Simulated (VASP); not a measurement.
# Si (P6_3/mmc) in VASP: further runs

Runs on Si. Level: LDA. Tasks: single point.

Everything below comes from runs of VASP 6.6.1. Logs are shortened: lines on timing, memory, paths and dates and some standing lists are left out, and cuts for length are marked.

**1. The cell of the first run**

The structure is hexagonal, space group P6_3/mmc (No. 194). Conventional cell: a = 3.845 Å, b = 3.845 Å, c = 6.006 Å, α = 90.00°, β = 90.00°, γ = 120.00°. Within 3.0 Å of Si (site symmetry 3m) lie 4 Si at 2.28 to 2.34 Å.

This isn't the form of Si at room conditions, which is diamond.

**2. Single point, LDA (uniaxial strain along c: -4.5 %)**

The input, INCAR:

```
SYSTEM = Si
PREC = Accurate
ENCUT = 520
EDIFF = 1E-6
ISMEAR = 0
SIGMA = 0.02
LREAL = .FALSE.
LASPH = .TRUE.
NELM = 100
ALGO = Normal
ISIF = 2
LWAVE = .FALSE.
LCHARG = .TRUE.
GGA = CA
LELF = .TRUE.
LVHAR = .TRUE.
NBANDS = 16
```

The input, KPOINTS:

```
Automatic mesh
0
G
  12 12 6
  0 0 0
```

The input, POSCAR:

```
Si
1.0
    3.8447476900      0.0000000000      0.0000000000
   -1.9223738450      3.3296491707      0.0000000000
    0.0000000000      0.0000000000      6.0061098392
Si
4
Direct
    0.3333333313      0.6666666687      0.0604611818
    0.6666666687      0.3333333313      0.5604611818
    0.3333333313      0.6666666687      0.4395388182
    0.6666666687      0.3333333313      0.9395388182
```

Potentials or basis: VASP PAW LDA potentials, release 64 (Si).

Launch:

```sh
cat potpaw_LDA.64/Si/POTCAR > POTCAR
mpirun -np 1 vasp_std > vasp.out
```

OUTCAR:

```text
SYSTEM = Si
   PREC = Accurate
   ENCUT = 520
   EDIFF = 1E-6
   ISMEAR = 0
   LREAL = .FALSE.
   LASPH = .TRUE.
   NELM = 100
   ISIF = 2
   GGA = CA

 ion  position               nearest neighbor table
   1  0.333  0.667  0.060-   3 2.28   4 2.34   4 2.34   4 2.34
   2  0.667  0.333  0.560-   4 2.28   3 2.34   3 2.34   3 2.34
   3  0.333  0.667  0.440-   1 2.28   2 2.34   2 2.34   2 2.34
   4  0.667  0.333  0.940-   2 2.28   1 2.34   1 2.34   1 2.34

  LATTYP: Found a hexagonal cell.
 ALAT       =     3.8447476900
 C/A-ratio  =     1.5621596847

  Lattice vectors:

 A1 = (   3.8447476900,   0.0000000000,   0.0000000000)
 A2 = (  -1.9223738450,   3.3296491707,   0.0000000000)
 A3 = (   0.0000000000,   0.0000000000,   6.0061098392)

Analysis of symmetry for initial positions (statically):
=====================================================================
 Subroutine PRICEL returns:
 Original cell was already a primitive cell.

 Routine SETGRP: Setting up the symmetry group for a
 hexagonal supercell.

 Subroutine GETGRP returns: Found 24 space group operations
 (whereof 12 operations were pure point group operations)
 out of a pool of 24 trial point group operations.

The static configuration has the point symmetry D_3d.
 The point group associated with its full space group is D_6h.

Analysis of symmetry for dynamics (positions and initial velocities):
=====================================================================
 Subroutine PRICEL returns:
 Original cell was already a primitive cell.

 Routine SETGRP: Setting up the symmetry group for a
 hexagonal supercell.

 Subroutine GETGRP returns: Found 24 space group operations
 (whereof 12 operations were pure point group operations)
 out of a pool of 24 trial point group operations.

The dynamic configuration has the point symmetry D_3d.
 The point group associated with its full space group is D_6h.

 Subroutine INISYM returns: Found 24 space group operations
 (whereof 12 operations are pure point group operations),
 and found     1 'primitive' translations

----------------------------------------------------------------------------------------

                                     Primitive cell

  volume of cell :      76.8882

  direct lattice vectors                    reciprocal lattice vectors
     3.844747690  0.000000000  0.000000000     0.260095091  0.150165971  0.000000000
[... 93 lines left out ...]
   NSW    =      0    number of steps for IOM
   IBRION =     -1    ionic relax: 0-MD 1-quasi-New 2-CG
   NFREE  =      0    steps in history (QN), initial steepest desc. (CG)
   ISIF   =      2    stress and relaxation
   ISYM   =      2    0-nonsym 1-usesym 2-fastsym
   POTIM  = 0.5000    time-step for ionic-motion
   TEBEG  =    0.0;   TEEND  =   0.0 temperature during run
   PSTRESS=    0.0 pullay stress
   NELECT =      16.0000    total number of electrons
   NUPDOWN=      -1.0000    fix difference up-down
   EMIN   =  10.00;   EMAX   =-10.00  energy-range for DOS
   EFERMI =   0.00;   METHOD = LEGACY
   ISMEAR =     0;   SIGMA  =   0.02  broadening in eV -4-tet -1-fermi 0-gaus
   EFERMI_NEDOS =   21; number of points for ismear=-14 and -15
   IALGO  =     38    algorithm
   IMIX   =      4    mixing-type and parameters
     AMIX     =   0.40;   BMIX     =  1.00
     AMIX_MAG =   1.60;   BMIX_MAG =  1.00
  volume/ion in A,a.u.               =      19.22       129.72
  Fermi-wavevector in a.u.,A,eV,Ry     =   0.970126  1.833273 12.805057  0.941145
  Thomas-Fermi vector in A             =   2.100236
   LORBIT       =      0    0 simple, 1 ext, 2 COOP (PROOUT), +10 PAW based schemes
   GGA     = CA    functional components
   LHFCALC =     F    Hartree Fock is set to
   AEXX    =    0.0000 exact exchange contribution
   IVDW    =     0    specifies the selected vdW correction
   LEPSILON=     F    determine dielectric tensor
   LRPA    =     F    only Hartree local field effects (RPA)
 non-spin polarized calculation
 Gauss-broadening in eV      SIGMA  =   0.02
  energy-cutoff  :      520.00
  volume of cell :       76.89
 maximum number of plane-waves:      2098
 NGX is ok and might be reduce to    30
   NGX = 15   NGY = 15   NGZ = 23

 number of electron      16.0000002 magnetization

 Free energy of the ion-electron system (eV)
  ---------------------------------------------------
  ext. energy  EPLUGINS =         0.00000000
  ---------------------------------------------------
  free energy    TOTEN  =       -23.68369592 eV

  energy without entropy =      -23.68364299  energy(sigma->0) =      -23.68366946

 E-fermi :   6.3979     XC(G=0):  -9.7518

 val. band max:        6.3951984072   @ k =   0.5000   0.0000   0.0000
 cond. band min:       6.4132591294   @ k =   0.0000   0.0000   0.0000
 fundamental gap:      0.0180607222
 Fermi energy:         6.3978589241

 k-point     1 :       0.0000    0.0000    0.0000
  band No.  band energies     occupation
      1      -6.0707      2.00000
      2      -3.3085      2.00000
      3      -0.9678      2.00000
      4       4.5473      2.00000
      5       4.5473      2.00000
      6       6.3207      2.00000
[... 433 lines left out ...]
      3      -0.7964      2.00000
      4       1.6055      2.00000
      5       1.7594      2.00000
      6       3.3897      2.00000
[... 8 lines left out ...]
     15      13.2122      0.00000
     16      13.4906      0.00000

 [... further k-points ...]

------------------------ aborting loop because EDIFF is reached ----------------------------------------

  FORCE on cell =-STRESS in cart. coord.  units (eV):
  Direction    XX          YY          ZZ          XY          YZ          ZX
  --------------------------------------------------------------------------------------
  -------------------------------------------------------------------------------------
  Total       -0.6413929     -0.6413929      5.2332508      0.0000000      0.0000000      0.0000000
  in kB      -13.3651903    -13.3651903    109.0492147      0.0000000      0.0000000      0.0000000
  external PRESSURE =      27.4396114 kB  Pullay stress =       0.0000000 kB

 VOLUME and BASIS-vectors are now :
 -----------------------------------------------------------------------------
  energy-cutoff  :      520.00
  volume of cell :       76.89
      direct lattice vectors                 reciprocal lattice vectors
     3.844747690  0.000000000  0.000000000     0.260095091  0.150165971  0.000000000
    -1.922373845  3.329649171  0.000000000     0.000000000  0.300331942  0.000000000
     0.000000000  0.000000000  6.006109839     0.000000000  0.000000000  0.166497122

 POSITION                                       TOTAL-FORCE (eV/Angst)
 -----------------------------------------------------------------------------------
     -0.00000      2.21977      0.36314         0.000000     -0.000000     -0.312291
      1.92237      1.10988      3.36619        -0.000000      0.000000     -0.312291
     -0.00000      2.21977      2.63992         0.000000     -0.000000      0.312291
      1.92237      1.10988      5.64297         0.000000      0.000000      0.312291
 -----------------------------------------------------------------------------------
    total drift:                               -0.000001      0.000001     -0.000000

  FREE ENERGIE OF THE ION-ELECTRON SYSTEM (eV)
  ---------------------------------------------------
  free  energy   TOTEN  =       -23.6836959234 eV

  energy  without entropy=      -23.6836429942  energy(sigma->0) =      -23.68366946
```

stdout:

```text
POSCAR found type information on POSCAR Si
 POSCAR found :  1 types and       4 ions
 scaLAPACK will be used
 LDA part: xc-table for (Slater(with rela. corr.)+CA(PZ))
 , standard interpolation
 POSCAR, INCAR and KPOINTS ok, starting setup
 FFT: planning ... GRIDC
 FFT: planning ... GRID_SOFT
 FFT: planning ... GRID
 WAVECAR not read
 entering main loop
```

Wall time 2.4 min (1 thread of Intel Xeon 8259CL, shared host); peak memory 0.2 GiB.

Results:

| Item | Value |
| --- | --- |
| Free energy | -23.6837 eV |
| Pressure | 2.7 GPa |
| Largest force | 0.312 eV/Å |
| Band gap on the k mesh | zero (bands 8 and 9 overlap by 0.02 eV) |

Forces on the atoms (eV/Å):
```
Si   0.000  0.000 -0.312
Si   0.000  0.000 -0.312
Si   0.000  0.000  0.312
Si   0.000  0.000  0.312
```

Levels at points of the mesh, in eV from the Fermi level:
| k point | band 4 | band 5 | band 6 | band 7 | band 8 | band 9 | band 10 | band 11 | band 12 | band 13 |
| --- | --- | --- | --- | --- | --- | --- | --- | --- | --- | --- |
| (0.00, 0.00, 0.00) | -1.85 | -1.85 | -0.08 | 0.02 | 0.02 | 0.44 | 1.71 | 1.71 | 3.18 | 3.86 |
| (0.50, 0.00, 0.00) | -5.82 | -4.86 | -3.36 | -3.13 | -1.38 | 0.00 | 2.44 | 2.95 | 3.18 | 5.42 |
| (0.00, 0.00, 0.50) | -3.93 | -1.15 | -1.15 | -1.15 | -1.15 | 1.41 | 1.41 | 2.81 | 2.81 | 2.81 |
| (0.50, 0.00, 0.50) | -7.41 | -2.61 | -2.61 | -2.23 | -2.23 | 0.85 | 0.85 | 1.82 | 1.82 | 5.86 |

Caveat: the cell differs from its parent crystal (uniaxial strain along c: -4.5 %); the stress differs along the axes, from -1 to 11 GPa; semilocal functionals underestimate gaps, and a narrow one can read as zero.

**3. Single point, LDA (uniaxial strain along c: -1.5 %, then relaxed in part)**

Edit INCAR of step 2 so:

```diff
@@ -8,3 +8,3 @@
 LASPH = .TRUE.
-NELM = 100
+NELM = 80
 ALGO = Normal
@@ -13,3 +13,2 @@
 LCHARG = .TRUE.
-GGA = CA
 LELF = .TRUE.
```

KPOINTS is that of step 2.

The input, POSCAR:

```
Si
1.0
    3.8116124409      0.0000000000      0.0000000000
   -1.9058062205      3.3009532032      0.0000000000
    0.0000000000      0.0000000000      6.1947834467
Si
4
Direct
    0.3333333314      0.6666666686      0.0618302612
    0.6666666686      0.3333333314      0.5618302612
    0.3333333314      0.6666666686      0.4381697388
    0.6666666686      0.3333333314      0.9381697388
```

Potentials or basis: VASP PAW LDA potentials, release 64 (Si).

Launch:

```sh
cat potpaw_LDA.64/Si/POTCAR > POTCAR
mpirun -np 1 vasp_std > vasp.out
```

Wall time 97 s (1 thread of Intel Xeon 8259CL, shared host); peak memory 0.19 GiB.

Results (log left out):

```yaml
Free_energy: -23.7884 eV
Pressure: 1.1 GPa
Band_gap_on_the_k_mesh: 0.19 eV (least direct gap 0.84 eV)
```

Stress tensor (GPa, compression positive):
```
0.04 0.00 0.00
0.00 0.04 0.00
0.00 0.00 3.21
```

Levels at points of the mesh, in eV from the valence-band top:
```tsv
k point	band 5	band 6	band 7	band 8	band 9	band 10	band 11	band 12
(0.00, 0.00, 0.00)	-1.63	-0.23	0.00	0.00	0.84	1.89	1.89	2.62
(0.50, 0.00, 0.00)	-4.79	-3.19	-3.09	-1.45	0.19	2.34	3.00	3.06
(0.00, 0.00, 0.50)	-1.00	-1.00	-1.00	-1.00	1.68	1.68	2.91	2.91
(0.50, 0.00, 0.50)	-2.51	-2.51	-2.40	-2.40	0.85	0.85	1.62	1.62
```

Caveat: the cell differs from its parent crystal (uniaxial strain along c: -1.5 %, then relaxed in part); semilocal functionals underestimate gaps, and a narrow one can read as zero. A k mesh can miss the band edges.
